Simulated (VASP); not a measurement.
# ScSi2 (P6/mmm) in VASP: notebook, part 2 of 2

VASP 6.6.1. Earlier steps stand in the parts before.

## (3) Single point, PBE (strained)

File INCAR:

```
PREC     = Accurate       # precision mode
ENCUT    = 520            # plane-wave cutoff, eV
EDIFF    = 1E-7           # SCF threshold, eV
ISMEAR   = 0              # smearing method
SIGMA    = 0.1            # smearing width, eV
LREAL    = False          # projectors in reciprocal space
LASPH    = True           # aspherical terms in the spheres
NELM     = 100            # most SCF steps
ALGO     = Normal         # electronic algorithm
ISIF     = 2              # what is computed and relaxed
LWAVE    = False          # write WAVECAR
LCHARG   = True           # write CHGCAR
GGA      = PE             # functional
LELF     = True           # ELF
LVHAR    = True         
NBANDS   = 16             # bands
```

File KPOINTS:

```
regular mesh
0
Gamma
  15 15 12
```

File POSCAR:

```
ScSi2
1.0
    3.5177711607      0.0000000000      0.0000000000
   -1.7588855804      3.0464791899      0.0000000000
    0.0000000000      0.0000000000      3.9518118000
Sc Si
1 2
Direct
    0.0000000000      0.0000000000      0.0000000000
    0.3333333333      0.6666666667      0.5000000000
    0.6666666667      0.3333333333      0.5000000000
```

Potentials or basis: VASP PAW PBE potentials, release 64 (Sc_sv, Si).

Started as:

```
$ cat potpaw_PBE.64/Sc_sv/POTCAR potpaw_PBE.64/Si/POTCAR > POTCAR
$ mpirun -np 1 vasp_std > vasp.out
```

OUTCAR:

```text
PREC = Accurate
   ENCUT = 520
   EDIFF = 1E-7
   ISMEAR = 0
   LREAL = False
   LASPH = True
   NELM = 100
   ISIF = 2
   GGA = PE

 ion  position               nearest neighbor table
   1  0.000  0.000  0.000-   2 2.83   3 2.83   2 2.83   3 2.83   3 2.83   3 2.83   2 2.83   2 2.83
                             3 2.83   3 2.83   2 2.83   2 2.83
   2  0.333  0.667  0.500-   3 2.03   3 2.03   3 2.03   1 2.83   1 2.83   1 2.83   1 2.83   1 2.83
                             1 2.83
   3  0.667  0.333  0.500-   2 2.03   2 2.03   2 2.03   1 2.83   1 2.83   1 2.83   1 2.83   1 2.83
                             1 2.83

  LATTYP: Found a hexagonal cell.
 ALAT       =     3.5177711607
 C/A-ratio  =     1.1233851264

  Lattice vectors:

 A1 = (   3.5177711607,   0.0000000000,   0.0000000000)
 A2 = (  -1.7588855804,   3.0464791899,   0.0000000000)
 A3 = (   0.0000000000,   0.0000000000,   3.9518118000)

Analysis of symmetry for initial positions (statically):
=====================================================================
 Subroutine PRICEL returns:
 Original cell was already a primitive cell.

 Routine SETGRP: Setting up the symmetry group for a
 hexagonal supercell.

 Subroutine GETGRP returns: Found 24 space group operations
 (whereof 24 operations were pure point group operations)
 out of a pool of 24 trial point group operations.

The static configuration has the point symmetry D_6h.

Analysis of symmetry for dynamics (positions and initial velocities):
=====================================================================
 Subroutine PRICEL returns:
 Original cell was already a primitive cell.

 Routine SETGRP: Setting up the symmetry group for a
 hexagonal supercell.

 Subroutine GETGRP returns: Found 24 space group operations
 (whereof 24 operations were pure point group operations)
 out of a pool of 24 trial point group operations.

The dynamic configuration has the point symmetry D_6h.

 Subroutine INISYM returns: Found 24 space group operations
 (whereof 24 operations are pure point group operations),
 and found     1 'primitive' translations

----------------------------------------------------------------------------------------

                                     Primitive cell

  volume of cell :      42.3508

  direct lattice vectors                    reciprocal lattice vectors
     3.517771161  0.000000000  0.000000000     0.284270907  0.164123885  0.000000000
    -1.758885580  3.046479190  0.000000000     0.000000000  0.328247770  0.000000000
     0.000000000  0.000000000  3.951811800     0.000000000  0.000000000  0.253048488

  length of vectors
     3.517771161  3.517771161  3.951811800     0.328247770  0.328247770  0.253048488

  position of ions in fractional coordinates (direct lattice)
     0.000000000  0.000000000  0.000000000
     0.333333333  0.666666667  0.500000000
     0.666666667  0.333333333  0.500000000

  ion indices of the primitive-cell ions
   primitive index   ion index
                 1           1
                 2           2
                 3           3

----------------------------------------------------------------------------------------

 KPOINTS: regular mesh

Automatic generation of k-mesh.
 Grid dimensions read from file:
[... 23 lines left out ...]
  0.066667 -0.000000  0.000000      6.000000
  0.133333 -0.000000  0.000000      6.000000
  0.200000 -0.000000  0.000000      6.000000
  0.266667 -0.000000  0.000000      6.000000
  0.333333 -0.000000  0.000000      6.000000
[... 16 lines left out ...]
  0.333333  0.200000  0.000000     12.000000
  0.400000  0.200000  0.000000      6.000000
 [... further k-points ...]
   k-points           NKPTS =    189   k-points in BZ     NKDIM =    189   number of bands    NBANDS=     16
   number of dos      NEDOS =    301   number of ions     NIONS =      3
   total plane-waves  NPLWV =  23520
   dimension x,y,z NGX =    28 NGY =   28 NGZ =   30
   dimension x,y,z NGXF=    56 NGYF=   56 NGZF=   60
   ions per type =               1   2
   NGX,Y,Z   is equivalent  to a cutoff of  13.23, 13.23, 12.62 a.u.
   NGXF,Y,Z  is equivalent  to a cutoff of  26.46, 26.46, 25.24 a.u.
 SYSTEM =  unknown system
   PREC   = accura    normal or accurate (medium, high low for compatibility)
   ISTART =      0    job   : 0-new  1-cont  2-samecut
   ICHARG =      2    charge: 1-file 2-atom 10-const
   ISPIN  =      1    spin polarized calculation?
   LNONCOLLINEAR =      F non collinear calculations
   LSORBIT =      F    spin-orbit coupling
   LASPH  =      T    aspherical Exc in radial PAW
   ENCUT  =  520.0 eV  38.22 Ry    6.18 a.u.   6.54  6.54  7.35*2*pi/ulx,y,z
   NELM   =    100;   NELMIN=  2; NELMDL= -5     # of ELM steps
   EDIFF  = 0.1E-06   stopping-criterion for ELM
   LREAL  =      F    real-space projection
   EDIFFG = 0.1E-05   stopping-criterion for IOM
   NSW    =      0    number of steps for IOM
   IBRION =     -1    ionic relax: 0-MD 1-quasi-New 2-CG
   NFREE  =      0    steps in history (QN), initial steepest desc. (CG)
   ISIF   =      2    stress and relaxation
   ISYM   =      2    0-nonsym 1-usesym 2-fastsym
   POTIM  = 0.5000    time-step for ionic-motion
   TEBEG  =    0.0;   TEEND  =   0.0 temperature during run
   PSTRESS=    0.0 pullay stress
   NELECT =      19.0000    total number of electrons
   NUPDOWN=      -1.0000    fix difference up-down
   EMIN   =  10.00;   EMAX   =-10.00  energy-range for DOS
   EFERMI =   0.00;   METHOD = LEGACY
   ISMEAR =     0;   SIGMA  =   0.10  broadening in eV -4-tet -1-fermi 0-gaus
   EFERMI_NEDOS =   21; number of points for ismear=-14 and -15
   IALGO  =     38    algorithm
   IMIX   =      4    mixing-type and parameters
     AMIX     =   0.40;   BMIX     =  1.00
     AMIX_MAG =   1.60;   BMIX_MAG =  1.00
  volume/ion in A,a.u.               =      14.12        95.27
  Fermi-wavevector in a.u.,A,eV,Ry     =   1.253253  2.368304 21.369889  1.570643
  Thomas-Fermi vector in A             =   2.387114
   LORBIT       =      0    0 simple, 1 ext, 2 COOP (PROOUT), +10 PAW based schemes
   GGA     = PE    functional components
   LHFCALC =     F    Hartree Fock is set to
   AEXX    =    0.0000 exact exchange contribution
   IVDW    =     0    specifies the selected vdW correction
   LEPSILON=     F    determine dielectric tensor
   LRPA    =     F    only Hartree local field effects (RPA)
 non-spin polarized calculation
 Gauss-broadening in eV      SIGMA  =   0.10
  energy-cutoff  :      520.00
  volume of cell :       42.35
 maximum number of plane-waves:      1164
 NGX is ok and might be reduce to    28
   NGX = 13   NGY = 13   NGZ = 15

 number of electron      18.9999999 magnetization

 Free energy of the ion-electron system (eV)
  ---------------------------------------------------
  ext. energy  EPLUGINS =         0.00000000
  ---------------------------------------------------
  free energy    TOTEN  =       -16.27820771 eV

  energy without entropy =      -16.26912949  energy(sigma->0) =      -16.27366860

 E-fermi :   9.8843     XC(G=0): -11.4759

 val. band max:        9.8748512917   @ k =   0.2667   0.2667   0.0000
 cond. band min:       9.8902558522   @ k =   0.1333  -0.0000   0.4167
 fundamental gap:      0.0154045605
 Fermi energy:         9.8843356669

 k-point     1 :       0.0000    0.0000    0.0000
  band No.  band energies     occupation
      1     -39.6372      2.00000
      2     -18.3854      2.00000
      3     -18.2451      2.00000
      4     -18.2451      2.00000
      5      -4.5573      2.00000
      6       5.6413      2.00000
[... 433 lines left out ...]
      3     -18.3501      2.00000
      4     -18.3284      2.00000
      5      -0.9060      2.00000
      6       0.0248      2.00000
[... 8 lines left out ...]
     15      14.4305      0.00000
     16      15.5994      0.00000

 [... further k-points ...]

------------------------ aborting loop because EDIFF is reached ----------------------------------------

  FORCE on cell =-STRESS in cart. coord.  units (eV):
  Direction    XX          YY          ZZ          XY          YZ          ZX
  --------------------------------------------------------------------------------------
  -------------------------------------------------------------------------------------
  Total       17.0744499     17.0744499      0.7435643     -0.0000000      0.0000000      0.0000000
  in kB      645.9445664    645.9445664     28.1298263     -0.0000000      0.0000000      0.0000000
  external PRESSURE =     440.0063197 kB  Pullay stress =       0.0000000 kB

 VOLUME and BASIS-vectors are now :
 -----------------------------------------------------------------------------
  energy-cutoff  :      520.00
  volume of cell :       42.35
      direct lattice vectors                 reciprocal lattice vectors
     3.517771161  0.000000000  0.000000000     0.284270907  0.164123885  0.000000000
    -1.758885580  3.046479190  0.000000000     0.000000000  0.328247770  0.000000000
     0.000000000  0.000000000  3.951811800     0.000000000  0.000000000  0.253048488

 POSITION                                       TOTAL-FORCE (eV/Angst)
 -----------------------------------------------------------------------------------
      0.00000      0.00000      0.00000         0.000000      0.000000      0.000000
     -0.00000      2.03099      1.97591        -0.000000      0.000000      0.000000
      1.75889      1.01549      1.97591         0.000000     -0.000000      0.000000
 -----------------------------------------------------------------------------------
    total drift:                               -0.000000      0.000000      0.000000

  FREE ENERGIE OF THE ION-ELECTRON SYSTEM (eV)
  ---------------------------------------------------
  free  energy   TOTEN  =       -16.2782077142 eV

  energy  without entropy=      -16.2691294890  energy(sigma->0) =      -16.27366860
```

Run time: 70 s. Hardware: 1 thread of Intel Xeon 6975P-C (Granite Rapids), shared host; peak memory 0.25 GiB.

What came out:

```yaml
Free_energy: -16.2782 eV
Pressure: 44.0 GPa
Band_gap_on_the_k_mesh: zero (an odd number of electrons rules out a gap without spin polarisation)
```

Levels at points of the mesh, in eV from the Fermi level:
```csv
k point,band 6,band 7,band 8,band 9,band 10,band 11,band 12,band 13
"(0.00, 0.00, 0.00)",-4.24,-3.30,-3.30,-2.48,1.25,1.25,1.71,1.71
"(0.00, 0.00, 0.50)",-7.69,-2.52,-2.52,-0.96,-0.96,0.39,0.39,1.23
```

Caveat: the cell differs from its parent crystal (strained); the cell stands under pressure.
